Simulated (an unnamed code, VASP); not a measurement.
# Cross-check of CdS (Hawleyite) between VASP and the unnamed code

Aim: how closely do two programs agree when they are given the same cell, functional and k mesh? The cell is taken from a series of runs on this material, whose earlier steps may have relaxed, scaled, displaced or heated it; both programs get it as it stands.

Main program and level: unnamed code; plane waves, with VASP 6.6.1 beside it; PBE.

## Step 1: Set-up

The structure is cubic, space group F-43m (No. 216). Conventional cell: a = 5.754 Å, b = 5.754 Å, c = 5.754 Å, α = 90.00°, β = 90.00°, γ = 90.00°. Nearest to Cd lie 4 S at 2.49 Å. Nearest to S lie 4 Cd at 2.49 Å. Farther neighbours and most contacts between anions are not listed.

## Step 2: unnamed code: single point, PBE

The unnamed code runs on its default PAW (the set named soft_2) files.

With cell and atoms fixed, the geometry can't cause a difference; cores, projectors, grids and the points listed under the comparison can.

input.yaml reads:

```yaml
crystal:
  lattice:
    - [0.0, 2.8770830059, 2.8770830059]
    - [2.8770830059, 0.0, 2.8770830059]
    - [2.8770830059, 2.8770830059, 0.0]
  atoms:
    - { symbol: Cd, position: [0.0, 0.0, 0.0] }
    - { symbol: S, position: [0.75, 0.75, 0.75] }
kpoints:
  mp_grid: { grid: [7, 7, 7] }
scf:
  occupations: { method: fixed }
hamiltonian:
  xc: pbe
  pseudopotentials: { kind: paw }
output:
  optics:
    e_range: [0, 14]
    de: 0.05
    sigma: 0.1
    nscf_kmesh: { grid: [8, 8, 8] }
    bands: { spectra_wanted_up_to: 14 }
```

Run with:

```sh
$ dft run input.yaml --threads 4 --pin off --max-ram 8192MiB --backend cpu --events-out ev --progress --plain --runs-dir out
```

Numbers of over 12 decimals in the logs are rounded to 6 here.

The program printed:

```text
Engine: dft, x86_64-unknown-linux-gnu
Pseudopotentials: kind: paw
Pseudopotential: Cd, paw, valence charge 20, recommended cutoff 420 eV (normal), Cd.paw
Pseudopotential: S, paw, valence charge 6, recommended cutoff 420 eV (normal), S.paw
Functional definition: PBE
  parameter kappa = 0.804
  parameter beta = 0.066725
  exchange = pbe_x(kappa = kappa, mu = beta*pi^2/3)
  correlation = pbe_c(beta = beta)
Crystal: 2 atoms, lattice volume = 47.631 Å³
Basis set: ecut = 420 eV, 941 PW (Γ)
Bands: 17, of which v1, the nominal top of the filled ones, is band 13 counted from 1 (12 counted from 0)
Symmetry: 24 space group operations
Space group: F-43m (ITA 216), of the structure as read, at distance tolerance 3.6e-5 Å
k-points: 20 of 343 (time reversal used)
Non-local potential: Cd, projectors of the file, l = 0: 3, l = 1: 2, l = 2: 2, l = 3: 1
Non-local potential: S, projectors of the file, l = 0: 2, l = 1: 2, l = 2: 2
PAW form: soft (Blöchl's): semilocal exchange-correlation on the pseudo side does not see the compensation charge
PAW one-centre angular grid: Cd, 590 points (default); XC on 64 Gauss nodes
PAW one-centre angular grid: S, 110 points (default); XC on 64 Gauss nodes
Initial density: superposition of atomic densities (neutral atoms: chi_scale 0, normalization atom), corrected by the library's trained network
Initial wavefunctions: pseudopotential atomic-orbital guess
Functional: x = pbe(κ = 0.804, μ = 0.219515), c = pbe(β = 0.066725)
SCF iter   1: F=—  HF=-9157.753683 eV  |F-HF|=—  |Δ(HF+E_count)|=         —  Δρ=5.87e-4  dr2=1.63e-4  ethr=1.77e-3  ⟨swp⟩=4.8  Hψ=1464  notcnv=0  defer=37
preconditioner: auto → none  [insulator: Δε(μ)=1.227 eV  Ē_g=12.552 eV  n_scr=14 (ndim 8)  ℏωp=22.8 eV  f_vac=0.121  ε∞_Penn≈4.3]
SCF iter   2: F=—  HF=-9157.754351 eV  |F-HF|=—  |Δ(HF+E_count)|=   6.69e-4  Δρ=3.18e-4  dr2=2.80e-5  ethr=6.26e-7  ⟨swp⟩=2.6  Hψ=821  notcnv=0  defer=37
SCF iter   3: F=—  HF=-9157.754382 eV  |F-HF|=—  |Δ(HF+E_count)|=   3.09e-5  Δρ=1.14e-4  dr2=2.88e-6  ethr=1.08e-7  ⟨swp⟩=2.7  Hψ=663  notcnv=0  defer=37
SCF iter   4: F=—  HF=-9157.754381 eV  |F-HF|=—  |Δ(HF+E_count)|=   1.32e-6  Δρ=2.98e-5  dr2=2.36e-7  ethr=1.11e-8  ⟨swp⟩=2.0  Hψ=520  notcnv=0  defer=2
SCF iter   5: F=—  HF=-9157.754382 eV  |F-HF|=—  |Δ(HF+E_count)|=   1.56e-6  Δρ=7.77e-6  dr2=3.84e-8  ethr=9.07e-10  ⟨swp⟩=2.0  Hψ=520  notcnv=0  defer=3
SCF iter   6: F=—  HF=-9157.754382 eV  |F-HF|=—  |Δ(HF+E_count)|=   7.28e-8  Δρ=3.86e-6  dr2=4.46e-9  ethr=1.48e-10  ⟨swp⟩=2.0  Hψ=520  notcnv=0  defer=5
SCF iter   7: F=—  HF=-9157.754382 eV  |F-HF|=—  |Δ(HF+E_count)|=   2.79e-9  Δρ=2.97e-7  dr2=2.81e-11  ethr=1.71e-11  ⟨swp⟩=2.1  Hψ=513  notcnv=0  defer=6
SCF iter   8: F=-9157.754382 eV  HF=-9157.754382 eV  |F-HF|=1.82e-12  |Δ(HF+E_count)|=  1.16e-10  Δρ=3.47e-8  dr2=4.33e-13  ethr=1.00e-12  ⟨swp⟩=5.2  Hψ=1215  notcnv=0
SCF 1 converged in 8 iterations: F = -9157.754382 eV  dr2 = 4.33e-13
  greatest PAW one-centre occupation: 1.000 electrons in one spin orbital (limit 2), on the Cd atom at site 0 (counted from 0), in its partial waves of l = 0
NSCF: frozen V_eff on 29 k-points
output.optics: what the bands over the 29 summed would add to eps1, eps2 and the energy-loss function is held between a lower and an upper bound (8 Lanczos steps). eps1, eps2 and their loss function (loss_summed_bands) are given on every row as the summed bands alone make them. Along an axis, on a row where the two bounds hold the loss function to about 1 % of the greater of itself and 0.5 % of |1/eps|, its cell (loss_completed) is given, with the completed eps1 and eps2 that it is formed of (a cell that is left empty reads nan in the table and null in the record). The two bounds hold it so along every axis on all 281 rows up to 14.000 eV. [rest of the remark cut]
SCF converged after 8 iterations
Free energy (F): -9157.754382 eV
Harris-Foulkes:  -9157.754382 eV  (|F-HF|=1.82e-12)
Internal energy: -9157.754382 eV  (E = F + TS)
E sigma→0 (E₀):  -9157.754382 eV
Fermi energy:    7.503505 eV
--- Per-component energies (eV) ---
  E_band       = -494.263568
  E_kinetic    = 613.124526
  E_local      = -3951.001801  (includes V_loc(G=0)·N_el)
  E_nonlocal   = 62.098454
  E_hartree    = 1818.215952
  E_xc         = -274.525855
  E_vxc        = -309.977496  (∫ρ·V_xc dr)
  E_paw        = -4683.625232  (= ΣΔE_a)
  E_vpaw       = -544.939158  (= ΣTr[D̂ρ^β])
  E_aug_tail   = 0.000016  (compensation charges beyond the density's cutoff)
  E_ewald      = -2742.040443
  E_smearing   = -0.000000  (= −TS)
  E_closure    = 0.000000  (closes the sum)
  Σ components = -9157.754382   (vs F -9157.754382, Δ=0.00e0)
--- Band table (eV; the first three rows and the last of 20) ---
  k-point 0: bands = [... 9 lower, 0.1608, 7.5035, 7.5035, 7.5035, 8.7344, 14.0135, 14.0135, 14.0135]
  k-point 1: bands = [... 9 lower, 0.1595, 6.2418, 7.3351, 7.3351, 9.7183, 13.7295, 14.2743, 14.2743]
  k-point 2: bands = [... 9 lower, 0.1705, 4.4856, 6.9868, 6.9868, 10.4753, 13.9861, 14.5739, 14.5739]
  k-point 19: bands = [... 9 lower, 0.8295, 3.3943, 4.8486, 5.5942, 12.4923, 13.1729, 14.9493, 15.9915]
```

Wall time 19 s (4 threads of AMD EPYC (Zen 3), shared host); peak memory 0.63 GiB.

The column dr2 measures how far the density is from self-consistency, as an energy; F and HF (Harris–Foulkes) agree once it is small.

## Step 3: VASP: single point, PBE

The same cell, functional and mesh now go to VASP, with its own data sets.

Lines of VASP's logs that name or quote its potential files are left out.

INCAR reads:

```
PREC = Accurate ; ENCUT = 520
EDIFF = 1E-6 ; ISMEAR = 0
SIGMA = 0.01 ; LREAL = False
LASPH = True ; NELM = 80
ALGO = Normal ; ISIF = 2
LWAVE = False ; LCHARG = False
GGA = PE ; NBANDS = 16
```

POSCAR reads:

```
CdS
1.0
    0.0000000000      2.8770830059      2.8770830059
    2.8770830059      0.0000000000      2.8770830059
    2.8770830059      2.8770830059      0.0000000000
Cd S
1 1
Direct
    0.0000000000      0.0000000000      0.0000000000
    0.7500000000      0.7500000000      0.7500000000
```

KPOINTS reads:

```
regular mesh
0
Gamma
  7 7 7
```

PAW data sets: Cd and S (PBE family, release 64).

Run with:

```sh
$ mpirun -np 1 vasp_std > vasp.out
```

The program printed:

```text
[banner, memory and clock lines left out]
POSCAR found type information on POSCAR CdS
 POSCAR found :  2 types and       2 ions
 LDA part: xc-table for (Slater+PW92), standard interpolation
 POSCAR, INCAR and KPOINTS ok, starting setup
 FFT: planning ... GRIDC
 FFT: planning ... GRID_SOFT
 FFT: planning ... GRID
 WAVECAR not read
 entering main loop
N       E                     dE             d eps       ncg     rms          rms(c)
DAV:   1     0.102579676545E+03    0.10258E+03   -0.93447E+03   688   0.104E+03
DAV:   2    -0.264476656989E+01   -0.10522E+03   -0.99836E+02   792   0.249E+02
DAV:   3    -0.657907114867E+01   -0.39343E+01   -0.39280E+01   816   0.500E+01
DAV:   4    -0.660292471633E+01   -0.23854E-01   -0.23852E-01   784   0.385E+00
DAV:   5    -0.660324063045E+01   -0.31591E-03   -0.31591E-03   808   0.416E-01    0.890E+00
DAV:   6    -0.608332464296E+01    0.51992E+00   -0.81226E-01   976   0.119E+01    0.701E+00
DAV:   7    -0.606223482315E+01    0.21090E-01   -0.21080E-01   816   0.316E+00    0.331E+00
DAV:   8    -0.606256676159E+01   -0.33194E-03   -0.20195E-02   776   0.184E+00    0.347E-01
DAV:   9    -0.606246602758E+01    0.10073E-03   -0.22809E-03   752   0.741E-01    0.604E-02
DAV:  10    -0.606257033182E+01   -0.10430E-03   -0.24084E-04   800   0.170E-01    0.612E-02
DAV:  11    -0.606264503407E+01   -0.74702E-04   -0.11272E-04   784   0.887E-02    0.185E-02
DAV:  12    -0.606263907311E+01    0.59610E-05   -0.24685E-05   824   0.689E-02    0.102E-02
DAV:  13    -0.606264018993E+01   -0.11168E-05   -0.38823E-06   736   0.145E-02    0.113E-02
DAV:  14    -0.606264001143E+01    0.17850E-06   -0.22444E-07   608   0.289E-03
   1 F= -.60626400E+01 E0= -.60626400E+01  d E =-.141383E-12
```

OUTCAR, selected parts (step 3):

```text
 ion  position               nearest neighbor table
   1  0.000  0.000  0.000-   2 2.49   2 2.49   2 2.49   2 2.49
   2  0.750  0.750  0.750-   1 2.49   1 2.49   1 2.49   1 2.49

----------------------------------------------------------------------------------------

  volume of cell :      47.6307

  direct lattice vectors                    reciprocal lattice vectors
     0.000000000  2.877083006  2.877083006    -0.173787131  0.173787131  0.173787131
     2.877083006  0.000000000  2.877083006     0.173787131 -0.173787131  0.173787131
     2.877083006  2.877083006  0.000000000     0.173787131  0.173787131 -0.173787131

 Following reciprocal coordinates:
            Coordinates               Weight
  0.000000  0.000000  0.000000      1.000000
  0.142857  0.000000  0.000000      8.000000
  0.285714  0.000000  0.000000      8.000000
  0.428571  0.000000  0.000000      8.000000
  0.142857  0.142857  0.000000      6.000000
  0.285714  0.142857  0.000000     24.000000
  0.428571  0.142857  0.000000     24.000000
 -0.428571  0.142857  0.000000     24.000000
 -0.285714  0.142857  0.000000     24.000000
 -0.142857  0.142857  0.000000     12.000000
  0.285714  0.285714  0.000000      6.000000
  0.428571  0.285714  0.000000     24.000000
 -0.428571  0.285714  0.000000     24.000000
 -0.285714  0.285714  0.000000     12.000000
  0.428571  0.428571  0.000000      6.000000
 -0.428571  0.428571  0.000000     12.000000
  0.428571  0.285714  0.142857     24.000000
 -0.428571  0.285714  0.142857     48.000000
 -0.428571  0.428571  0.142857     24.000000
 -0.285714  0.428571  0.142857     24.000000
   k-points           NKPTS =     20   k-points in BZ     NKDIM =     20   number of bands    NBANDS=     16
   number of dos      NEDOS =    301   number of ions     NIONS =      2
   total plane-waves  NPLWV =  27000
   dimension x,y,z NGX =    30 NGY =   30 NGZ =   30
   dimension x,y,z NGXF=    60 NGYF=   60 NGZF=   60
   ions per type =               1   1
   NGX,Y,Z   is equivalent  to a cutoff of  12.26, 12.26, 12.26 a.u.
[...]
7      -2.8086      2.00000
      8       0.1184      2.00000
      9       0.6979      2.00000
     10       5.5134      0.00000
     11       7.8936      0.00000
     12       9.1182      0.00000
     13       9.4846      0.00000
     14      13.2474      0.00000
     15      13.6321      0.00000
     16      14.3498      0.00000

 k-point     9 :      -0.2857    0.1429    0.0000
  band No.  band energies     occupation
      1     -10.5608      2.00000
      2      -6.0751      2.00000
      3      -6.0699      2.00000
      4      -5.7288      2.00000
      5      -5.6848      2.00000
      6      -5.5524      2.00000
      7      -1.8467      2.00000
      8       0.1868      2.00000
      9       1.0484      2.00000
     10       5.4637      0.00000
     11       8.1372      0.00000
     12       8.4969      0.00000
     13       9.0175      0.00000
     14      12.0011      0.00000
     15      13.8996      0.00000
     16      14.3484      0.00000

 k-point    10 :      -0.1429    0.1429    0.0000
  band No.  band energies     occupation
      1     -10.7436      2.00000
      2      -6.1435      2.00000
      3      -6.1184      2.00000
      4      -6.0146      2.00000
      5      -5.6947      2.00000
      6      -5.6496      2.00000
      7      -0.4777      2.00000
      8       0.7420      2.00000
      9       1.4190      2.00000
     10       4.7892      0.00000
     11       7.7054      0.00000
     12       8.7080      0.00000
     13       8.7102      0.00000
     14      11.6239      0.00000
     15      12.7954      0.00000
     16      15.0607      0.00000

 k-point    11 :       0.2857    0.2857    0.0000
  band No.  band energies     occupation
      1     -10.5785      2.00000
      2      -6.0036      2.00000
      3      -5.9916      2.00000
      4      -5.9916      2.00000
      5      -5.6622      2.00000
      6      -5.6145      2.00000
      7      -1.0637      2.00000
      8       0.3570      2.00000
      9       0.3570      2.00000
     10       5.5271      0.00000
     11       6.3004      0.00000
     12      10.0248      0.00000
     13      10.3303      0.00000
     14      10.3303      0.00000
     15      13.6648      0.00000
     16      16.9541      0.00000

------------------------ aborting loop because EDIFF is reached ----------------------------------------

  FORCE on cell =-STRESS in cart. coord.  units (eV):
  Direction    XX          YY          ZZ          XY          YZ          ZX
  --------------------------------------------------------------------------------------
  augment    15.09465    15.09465    15.09465    -0.00001    -0.00001    -0.00001
  -------------------------------------------------------------------------------------
  Total        1.8529801      1.8529801      1.8529801      0.0000000      0.0000000      0.0000000
  in kB       62.3295763     62.3295763     62.3295763      0.0000000      0.0000000      0.0000000
  external PRESSURE =      62.3295763 kB  Pullay stress =       0.0000000 kB

 VOLUME and BASIS-vectors are now :
 -----------------------------------------------------------------------------
  energy-cutoff  :      520.00
  volume of cell :       47.63
      direct lattice vectors                 reciprocal lattice vectors
     0.000000000  2.877083006  2.877083006    -0.173787131  0.173787131  0.173787131
     2.877083006  0.000000000  2.877083006     0.173787131 -0.173787131  0.173787131
     2.877083006  2.877083006  0.000000000     0.173787131  0.173787131 -0.173787131

 POSITION                                       TOTAL-FORCE (eV/Angst)
 -----------------------------------------------------------------------------------
      0.00000      0.00000      0.00000         0.000000      0.000000      0.000000
      4.31562      4.31562      4.31562        -0.000000     -0.000000     -0.000000
 -----------------------------------------------------------------------------------
    total drift:                                0.000001      0.000001      0.000001

  FREE ENERGIE OF THE ION-ELECTRON SYSTEM (eV)
  ---------------------------------------------------
  free  energy   TOTEN  =        -6.0626400114 eV

  energy  without entropy=       -6.0626400114  energy(sigma->0) =       -6.06264001

[... 9 further parts left out ...]
```

The run ends at a pressure of 6.23 GPa.

## Step 4: Side by side

Known differences besides the potentials themselves: fixed occupations in the unnamed code, narrow Gaussian smearing in VASP; the data sets hold 26 valence electrons in the unnamed code (on its default PAW (the set named soft_2) files) and 18 in VASP; the cutoff is 420 eV in the unnamed code and 520 eV in VASP. Total energies have different zeros and are not compared.

The two programs side by side:

```tsv
quantity	unnamed code	VASP	difference
gap on the k mesh (eV)	1.231	1.238	-0.007
```

A gap on the mesh is an upper bound, since the band edges may lie between its points.

## Step 5: Results

```yaml
difference_in_gap_on_the_k_mesh_single_point_pbe: -0.0067 eV
```

**Reading.** The difference in gap on the k mesh is -0.0067 eV (single point, PBE), within the 0.08 eV picked in this series as the mark of a large difference. The data sets hold unlike numbers of valence electrons (26 in the unnamed code and 18 in VASP), so part of the differences may come from the potentials. Such differences can come from data sets, numerical settings and the points named under the comparisons, not from the functional's error against experiment.

[Lines on the potential files, build, host, timing and source positions are cut from VASP's logs without a mark.]

[Logs are printed without paths, hosts, clocks, repeated set-up lines and the standing remarks that a program may print on its own settings, such as how far it seeks lower states.]

[Hosts, paths, dates, database ids (printed as entryN), source tags and the programs' standing remarks are cut or masked in the printed files.]

[VASP runs that did not converge can be left out without a line of their own.]
